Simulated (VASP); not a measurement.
# Si16O33 (a cell with a defect) in VASP: further runs, part 2 of 3

VASP 6.6.1. The steps go on from the part before.

### 3 Single point, r2SCAN

POSCAR reads:

```
Si16O33
1.0
   -5.0813926900      5.0813926900      7.0944098900
    5.0813926900     -5.0813926900      7.0944098900
    5.0813926900      5.0813926900     -7.0944098900
Si O
16 33
Direct
    0.0903880600      0.1370520400      0.7524872000
    0.1332500300      0.6066009200      0.2087474900
    0.6201626100      0.1628868600      0.2717784800
    0.6352910900      0.6289329200      0.7655601100
    0.4698045100      0.2751149100      0.0040113700
    0.5110376200      0.7539701200      0.5174474100
    0.9818473800      0.2660515300      0.5233925400
    1.0116644500      0.7390582600     -0.0348964800
   -0.0106776800      0.2301612200      0.0151283400
    0.0412047100      0.7766007600      0.4904476100
    0.4946286100      0.2550935600      0.5261872800
    0.5649282800      0.7907670600      0.0728303500
    0.1144053900      0.1157482800      0.2759923500
    0.1885880300      0.6287848100      0.7813448700
    0.6114494900      0.1276523000      0.7683747700
    0.6780001200      0.6474653800      0.3034034000
    0.0282888900      0.1145697900      0.8641074800
    0.0467529900      0.6983750700      0.3104159400
    0.5478500500      0.1656456700      0.3848938600
    0.6210289300      0.6888844600      0.9379944100
    0.1311594700      0.4364340100      0.6841451700
    0.0373649600      0.9270283500      0.1018724500
    0.5783624300      0.4623582300      0.1170926400
    0.5326055200      0.9412713200      0.5864902400
    0.2786185300      0.2563873600      0.8960947800
    0.3214369500      0.6437683900      0.3580686600
    0.8079503900      0.2847754000      0.4106412700
    0.8200640600      0.6357595200      0.8324695200
    0.3060293500      0.1601953800      0.4236428300
    0.3710593800      0.7171819900      0.9678834500
    0.7977797100      0.1639747400      0.9247139200
    0.8708209600      0.6746026200      0.4265189500
    0.0908625000      0.2279048700      0.1982657900
    0.2053754400      0.7919319200      0.6684908100
    0.6067677800      0.2494026700      0.7058547300
    0.6567304100      0.7761816000      0.2479252700
    0.0401434900      0.4129900700      0.0733636600
    0.0701092500      0.9669569200      0.5856886500
    0.5180072900      0.4422924800      0.5946512300
    0.6150976900      0.9794030100      0.1463521600
    0.0228112000      0.1445638300      0.3783410600
    0.0711267300      0.7166438100      0.8331942100
    0.5064535500      0.1554276400      0.8545755700
    0.6143692200      0.6833904200      0.4326444400
    0.5104776100      0.2237006400      0.1454888800
    0.5792818000      0.7449390800      0.6950201600
    0.9703901000      0.2050078500      0.6407876300
    1.1182586900      0.6691854200      0.0828535200
    0.1799810100      0.6211498100      0.6082755200
```

INCAR.step1 reads:

```
PREC = Accurate
ENCUT = 580
ISMEAR = -1
SIGMA = 0.01
LREAL = Auto
LASPH = T
NELM = 120
NBANDS = 161
GGA = PE
ALGO = Normal
EDIFF = 1E-5
LWAVE = T
LCHARG = F
GGA_COMPAT = F
```

INCAR.step2 reads:

```
PREC = Accurate
ENCUT = 580
EDIFF = 1E-6
ISMEAR = -1
SIGMA = 0.01
LREAL = Auto
LASPH = T
NELM = 120
ALGO = Normal
ISIF = 2
LWAVE = F
LCHARG = T
METAGGA = R2SCAN
LMIXTAU = T
LELF = T
LVHAR = T
NBANDS = 161
ISTART = 1
GGA_COMPAT = F
```

KPOINTS reads:

```
Automatic mesh
0
Gamma
  1 1 1
```

Potentials or basis: VASP PAW PBE potentials, release 64 (Si, O).

The run is started by

```sh
$ cat potpaw_PBE.64/Si/POTCAR potpaw_PBE.64/O/POTCAR > POTCAR
$ cp INCAR.step1 INCAR
$ mpirun -np 1 vasp_gam > vasp.out
$ cp INCAR.step2 INCAR
$ mpirun -np 1 vasp_gam > vasp.out
```

OUTCAR:

```text
PREC = Accurate
   ENCUT = 580
   EDIFF = 1E-6
   ISMEAR = -1
   LREAL = Auto
   LASPH = T
   NELM = 120
   ISIF = 2
   METAGGA = R2SCAN
   ISTART = 1

 ion  position               nearest neighbor table
   1  0.090  0.137  0.752-  38 1.62  47 1.63  17 1.63  25 1.63   7 2.96   9 3.03  10 3.11   5 3.14

   2  0.133  0.607  0.209-  26 1.62  37 1.62  18 1.63  48 1.63   8 3.11  10 3.12
   3  0.620  0.163  0.272-  45 1.62  19 1.62  40 1.63  27 1.64   7 3.00  12 3.14
   4  0.635  0.629  0.766-  20 1.62  46 1.63  39 1.63  28 1.63   6 3.08  11 3.09   8 3.14
   5  0.470  0.275  0.004-  43 1.62  45 1.62  23 1.63  25 1.63   1 3.14  15 3.14
   6  0.511  0.754  0.517-  44 1.62  26 1.62  46 1.63  24 1.63   4 3.08  15 3.10
   7  0.982  0.266  0.523-  21 1.62  47 1.63  41 1.63  27 1.63   1 2.96   3 3.00  14 3.09
   8  0.012  0.739  0.965-  22 1.62  28 1.62  48 1.63  42 1.64  14 3.03   2 3.11   4 3.14
   9  0.989  0.230  0.015-  37 1.62  33 1.63  31 1.63  17 1.64   1 3.03  13 3.10  15 3.13
  10  0.041  0.777  0.490-  38 1.61  18 1.62  32 1.62  34 1.67  49 2.47  16 3.05   1 3.11   2 3.12
[... 11 lines left out ...]
  19  0.548  0.166  0.385-   3 1.62  11 1.62
[... 293 lines left out ...]
  band No.  band energies     occupation
      1     -22.3386      2.00000
      2     -20.9295      2.00000
      3     -20.5661      2.00000
      4     -20.5603      2.00000
      5     -20.5460      2.00000
      6     -20.4329      2.00000
[... 135 lines left out ...]
    142       8.6581      0.00000
    143       8.6919      0.00000
 [bands above 143 left out]

------------------------ aborting loop because EDIFF is reached ----------------------------------------

  FORCE on cell =-STRESS in cart. coord.  units (eV):
  Direction    XX          YY          ZZ          XY          YZ          ZX
  --------------------------------------------------------------------------------------
  -------------------------------------------------------------------------------------
  Total      -21.2876318    -19.0688947    -16.4252491     -1.0195432     -4.2730094      2.2737225
  in kB      -46.5474772    -41.6959926    -35.9154045     -2.2293303     -9.3433506      4.9717153
  external PRESSURE =     -41.3862914 kB  Pullay stress =       0.0000000 kB

 VOLUME and BASIS-vectors are now :
 -----------------------------------------------------------------------------
  energy-cutoff  :      580.00
  volume of cell :      732.73
      direct lattice vectors                 reciprocal lattice vectors
    -5.081392690  5.081392690  7.094409890     0.000000000  0.098398221  0.070478025
     5.081392690 -5.081392690  7.094409890     0.098398221  0.000000000  0.070478025
     5.081392690  5.081392690 -7.094409890     0.098398221  0.098398221  0.000000000

 POSITION                                       TOTAL-FORCE (eV/Angst)
 -----------------------------------------------------------------------------------
      4.06080      3.58656     -3.72490        -0.030942     -0.069952      0.007004
      3.46601     -1.34455      3.76787        -0.073128     -0.010304     -0.001287
     -0.94258      3.70461      3.62717         0.010779     -0.044019     -0.002067
      3.85780      3.92242      3.53773         0.010265      0.001405     -0.020399
     -0.96891      1.00968      5.25631        -0.006044     -0.031607     -0.027945
      3.86379      1.39492      5.30350        -0.010219      0.013285     -0.021404
[... 41 lines left out ...]
      3.22049     -2.37846      4.99865         0.160348     -0.148389     -0.168077
      5.33264      0.84913      1.36819         0.237545      0.136626     -0.171764
 -----------------------------------------------------------------------------------
    total drift:                                0.024367     -0.011398     -0.009771

  FREE ENERGIE OF THE ION-ELECTRON SYSTEM (eV)
  ---------------------------------------------------
  free  energy   TOTEN  =      -480.2588808556 eV

  energy  without entropy=     -480.2588808556  energy(sigma->0) =     -480.25888086
```

OUTCAR.step1:

```text
PREC = Accurate
   ENCUT = 580
   ISMEAR = -1
   LREAL = Auto
   LASPH = T
   NELM = 120
[... 491 lines left out ...]
     -0.96891      1.00968      5.25631         0.005673     -0.016433     -0.002996
      3.86379      1.39492      5.30350        -0.009839     -0.002400     -0.005105
[... 41 lines left out ...]
      3.22049     -2.37846      4.99865         0.010780     -0.010039     -0.000712
      5.33264      0.84913      1.36819        -0.139664      0.044623     -0.087029
 -----------------------------------------------------------------------------------
    total drift:                                0.023680     -0.010534     -0.009813

  FREE ENERGIE OF THE ION-ELECTRON SYSTEM (eV)
  ---------------------------------------------------
  free  energy   TOTEN  =      -382.6651916848 eV

  energy  without entropy=     -382.6651916848  energy(sigma->0) =     -382.66519168
```

Run time: 37 min. Hardware: 1 thread of Intel Xeon 8259CL, shared host; peak memory 1.1 GiB.

What came out:

| Property | Result |
| --- | --- |
| Free energy | -480.2589 eV |
| Pressure | -4.1 GPa |
| Largest force | 0.377 eV/Å |
| Band gap on the k mesh | 5.42 eV |

Forces in eV/Å, atoms in the order of the input:
```
Si  -0.031 -0.070  0.007
Si  -0.073 -0.010 -0.001
Si   0.011 -0.044 -0.002
Si   0.010  0.001 -0.020
Si  -0.006 -0.032 -0.028
Si  -0.010  0.013 -0.021
Si   0.047  0.031 -0.020
Si  -0.025 -0.040  0.011
Si   0.030  0.011 -0.013
Si   0.038 -0.091  0.082
Si  -0.007  0.010 -0.019
Si   0.012  0.050  0.033
Si   0.003  0.024 -0.045
Si  -0.025  0.072 -0.075
Si   0.011  0.007 -0.021
Si   0.028  0.053 -0.021
O    0.211 -0.109  0.264
O   -0.001  0.300 -0.038
O    0.149 -0.050  0.167
O    0.076 -0.199  0.055
O    0.103 -0.289 -0.004
O   -0.040  0.122  0.034
O    0.129  0.105 -0.161
O    0.078  0.252 -0.107
O   -0.206  0.065 -0.150
O    0.143 -0.110  0.120
O   -0.225  0.163 -0.252
O    0.241 -0.035  0.069
O    0.012 -0.139  0.198
O   -0.180 -0.111  0.184
O   -0.077 -0.153  0.206
O    0.057 -0.178  0.286
O   -0.203 -0.091 -0.175
O   -0.078 -0.309 -0.064
O   -0.177 -0.160 -0.221
O   -0.244 -0.095 -0.135
O    0.046  0.160 -0.058
O    0.075  0.134 -0.244
O   -0.010  0.291 -0.020
O    0.147  0.024 -0.209
O    0.148 -0.002  0.200
O   -0.123  0.307 -0.139
O    0.136  0.057  0.207
O    0.038 -0.193  0.078
O   -0.144  0.094  0.166
O   -0.289 -0.012 -0.016
O   -0.207  0.189  0.251
O    0.160 -0.148 -0.168
O    0.238  0.137 -0.172
```

Caveat: the k points lie up to 0.76 Å⁻¹ apart; the PAW data sets were made with another functional, which shifts forces and pressure a little.

### 4 Single point, PBE

INCAR reads:

```
PREC = Accurate ; ENCUT = 520
EDIFF = 1E-6 ; ISMEAR = -1
SIGMA = 0.01 ; LREAL = Auto
LASPH = True ; NELM = 120
ALGO = Normal ; ISIF = 2
LWAVE = False ; LCHARG = False
GGA = PE ; NBANDS = 161
GGA_COMPAT = False
```

KPOINTS reads:

```
Automatic mesh
0
Gamma
  1 1 1
  0.25 0.25 0.25
```

POSCAR reads:

```
Si16O33
1.0
   -5.0813926900      5.0813926900      7.0944098900
    5.0813926900     -5.0813926900      7.0944098900
    5.0813926900      5.0813926900     -7.0944098900
Si O
16 33
Direct
    0.1256336200      0.1381075900      0.7440178800
    0.1261404600      0.6165621200      0.2086489600
    0.6089954700      0.0843078000      0.2118044800
    0.6235553800      0.5668451800      0.7163055800
    0.5015920600      0.2617702000      0.0170304400
    0.4960005500      0.7443968800      0.5329765300
    0.9872715600      0.2822394500      0.5116576300
    0.9875733400      0.7673971800     -0.0221952200
   -0.0186788400      0.2380425600     -0.0320597900
    0.0395819600      0.7599146300      0.5057023200
    0.4631618600      0.1931616700      0.4414478700
    0.5012563200      0.7257203000      0.0335193900
    0.0880454700      0.1289426800      0.2360796900
    0.1430143800      0.6693562300      0.7750425500
    0.6050258400      0.1210898000      0.7480580900
    0.6645108200      0.6411231100      0.3291997400
    0.0808893900      0.1503271200      0.8832657000
    0.0556267000      0.6712296700      0.3334064900
    0.5432187700      0.0941273700      0.3339223000
    0.6414554400      0.5797485400      0.8958426300
    0.0349546400      0.4778621300      0.6290509600
   -0.0328261200      0.9401209700      0.0917427100
    0.5747397500      0.4469984900      0.1964643900
    0.5122464200      0.9330694400      0.6505163500
    0.3178503800      0.2277638900      0.8584416400
    0.3176922100      0.6428001700      0.3359711100
    0.7952341700      0.2023206700      0.3453868800
    0.8141211800      0.6237227000      0.8044910200
    0.2686020500      0.1272736000      0.2921309500
    0.3122503500      0.6992470600      0.9524119200
    0.7886442200      0.1464677300      0.8035071500
    0.8572404700      0.6780071600      0.4314146200
    0.0274631900      0.2256589500      0.1393495100
    0.1663110000      0.7348085900      0.6660973300
    0.5049173000      0.1669977200      0.6017801000
    0.5987230000      0.7230002600      0.2154576100
    0.0278689300      0.4261959000      0.0395076000
    0.0768875900      0.9495675900      0.5843768800
    0.5336981100      0.3837213300      0.5303758700
    0.5931499500      0.8952146300      0.0854447300
    0.0894714800      0.2216092400      0.4219638700
    0.0624392400      0.7816173300      0.8732913200
    0.6110116600      0.2353966700      0.9355959600
    0.6330788800      0.7239739300      0.4909409600
    0.4992601200      0.1386916300      0.0767694700
    0.5278882000      0.6793521300      0.6622016600
    1.0252664100      0.2258360900      0.6485610700
    1.1001261600      0.7194987900      0.1194368100
    0.4747807100      0.5587474900      0.8491071900
```

Potentials or basis: VASP PAW PBE potentials, release 64 (Si, O).

The run is started by

```sh
$ cat potpaw_PBE.64/Si/POTCAR potpaw_PBE.64/O/POTCAR > POTCAR
$ mpirun -np 1 vasp_std > vasp.out
```

OUTCAR:

```text
PREC = Accurate
   ENCUT = 520
   EDIFF = 1E-6
   ISMEAR = -1
   LREAL = Auto
   LASPH = True
   NELM = 120
   ISIF = 2
   GGA = PE

 ion  position               nearest neighbor table
   1  0.126  0.138  0.744-  38 1.62  25 1.62  47 1.63  17 1.63   9 3.05   5 3.12   7 3.12  10 3.15

   2  0.126  0.617  0.209-  18 1.61  37 1.62  48 1.63  26 1.63   9 3.14
   3  0.609  0.084  0.212-  27 1.62  45 1.63  19 1.63  40 1.64  12 3.01  11 3.11   5 3.11
   4  0.624  0.567  0.716-  28 1.61  39 1.62  46 1.63  20 1.67  49 2.48   6 3.05   8 3.09  11 3.10

   5  0.502  0.262  0.017-  23 1.62  25 1.62  43 1.63  45 1.63  15 3.08   3 3.11   1 3.12
   6  0.496  0.744  0.533-  24 1.62  44 1.62  26 1.63  46 1.64   4 3.05  16 3.10  15 3.13
   7  0.987  0.282  0.512-  27 1.62  21 1.62  47 1.63  41 1.63  13 3.12   1 3.12
   8  0.988  0.767  0.978-  28 1.62  42 1.62  48 1.63  22 1.63  14 2.97  13 3.01   4 3.09
   9  0.981  0.238  0.968-  37 1.62  31 1.63  33 1.63  17 1.63   1 3.05  15 3.12  13 3.13   2 3.14

  10  0.040  0.760  0.506-  18 1.61  32 1.62  38 1.62  34 1.64  14 3.00   1 3.15
  11  0.463  0.193  0.441-  35 1.62  29 1.62  39 1.63  19 1.63   4 3.10   3 3.11
[... 302 lines left out ...]
      1     -20.8740      2.00000
      2     -19.3011      2.00000
      3     -19.2587      2.00000
      4     -19.2470      2.00000
      5     -19.1397      2.00000
      6     -18.9455      2.00000
[... 135 lines left out ...]
    142       8.6355      0.00000
    143       8.7462      0.00000
 [bands above 143 left out]

------------------------ aborting loop because EDIFF is reached ----------------------------------------

  FORCE on cell =-STRESS in cart. coord.  units (eV):
  Direction    XX          YY          ZZ          XY          YZ          ZX
  --------------------------------------------------------------------------------------
  -------------------------------------------------------------------------------------
  Total        2.7620732     -1.1304275      4.9039780     -1.7096068      4.1192587     -3.8510466
  in kB        6.0395417     -2.4717897     10.7230249     -3.7382214      9.0071598     -8.4206879
  external PRESSURE =       4.7635923 kB  Pullay stress =       0.0000000 kB

 VOLUME and BASIS-vectors are now :
 -----------------------------------------------------------------------------
  energy-cutoff  :      520.00
  volume of cell :      732.73
      direct lattice vectors                 reciprocal lattice vectors
    -5.081392690  5.081392690  7.094409890     0.000000000  0.098398221  0.070478025
     5.081392690 -5.081392690  7.094409890     0.098398221  0.000000000  0.070478025
     5.081392690  5.081392690 -7.094409890     0.098398221  0.098398221  0.000000000

 POSITION                                       TOTAL-FORCE (eV/Angst)
 -----------------------------------------------------------------------------------
      3.84403      3.71726     -3.40728         0.001125      0.000486     -0.002644
      3.55225     -1.43180      3.78880        -0.016162     -0.019476      0.011071
     -1.58988      3.74241      3.41595        -0.018734      0.006721      0.013196
      3.35166      3.92800      3.36342        -0.036247     -0.017731      0.045462
     -1.13209      1.30517      5.29478         0.008178      0.009124      0.007824
      3.97046      1.44606      5.01873         0.015140      0.002840     -0.017375
[... 41 lines left out ...]
      3.75418     -2.54037      4.96742        -0.018905     -0.024411     -0.026081
      4.74132      3.88798      1.30836        -0.015408     -0.094325     -0.081730
 -----------------------------------------------------------------------------------
    total drift:                               -0.003574     -0.013836     -0.004025

  FREE ENERGIE OF THE ION-ELECTRON SYSTEM (eV)
  ---------------------------------------------------
  free  energy   TOTEN  =      -382.7844262162 eV

  energy  without entropy=     -382.7844262162  energy(sigma->0) =     -382.78442622
```

It took 12 min on 1 thread of Intel Xeon 8259CL, shared host; peak memory 0.92 GiB.

What came out:

| Property | Result |
| --- | --- |
| Free energy | -382.7844 eV |
| Pressure | 0.5 GPa |
| Largest force | 0.126 eV/Å |
| Band gap on the k mesh | 4.69 eV |

Forces in eV/Å, atoms in the order of the input:
```
Si   0.001  0.000 -0.003
Si  -0.016 -0.019  0.011
Si  -0.019  0.007  0.013
Si  -0.036 -0.018  0.045
Si   0.008  0.009  0.008
Si   0.015  0.003 -0.017
Si   0.026 -0.012  0.007
Si  -0.018 -0.012  0.010
Si  -0.001 -0.012 -0.008
Si  -0.024  0.003  0.005
Si  -0.032 -0.014 -0.026
Si   0.060  0.010 -0.023
Si   0.010  0.003  0.001
Si   0.018 -0.007 -0.004
Si  -0.010 -0.015 -0.001
Si   0.022  0.048 -0.014
O   -0.010 -0.045  0.039
O   -0.014 -0.006  0.027
O    0.001 -0.020  0.007
O   -0.014  0.114  0.049
O    0.006  0.033  0.019
O    0.003  0.034  0.037
O   -0.011 -0.002  0.014
O   -0.006  0.021  0.040
O    0.003  0.006 -0.048
O    0.050  0.000 -0.004
O   -0.010  0.008 -0.034
O    0.034 -0.004 -0.016
O    0.041  0.002 -0.014
O   -0.023  0.030  0.048
O    0.048  0.012 -0.016
O    0.011 -0.014  0.043
O   -0.047 -0.010 -0.005
O    0.002 -0.028 -0.042
O   -0.033  0.017  0.023
O   -0.037 -0.013  0.002
O   -0.001  0.051 -0.012
O    0.016  0.039 -0.016
O    0.019  0.016 -0.016
O    0.024 -0.001 -0.027
O    0.017 -0.033 -0.007
O    0.004 -0.015 -0.002
O    0.020 -0.030 -0.029
O    0.001 -0.035 -0.035
O   -0.005  0.011  0.058
O   -0.038  0.002  0.007
O   -0.022  0.005  0.014
O   -0.019 -0.024 -0.026
O   -0.015 -0.094 -0.082
```

Stress tensor (GPa, compression positive):
```
 0.60 -0.37 -0.84
-0.37 -0.25  0.90
-0.84  0.90  1.07
```

Caveat: the k points lie up to 0.76 Å⁻¹ apart.

[end of part 2 of 3]
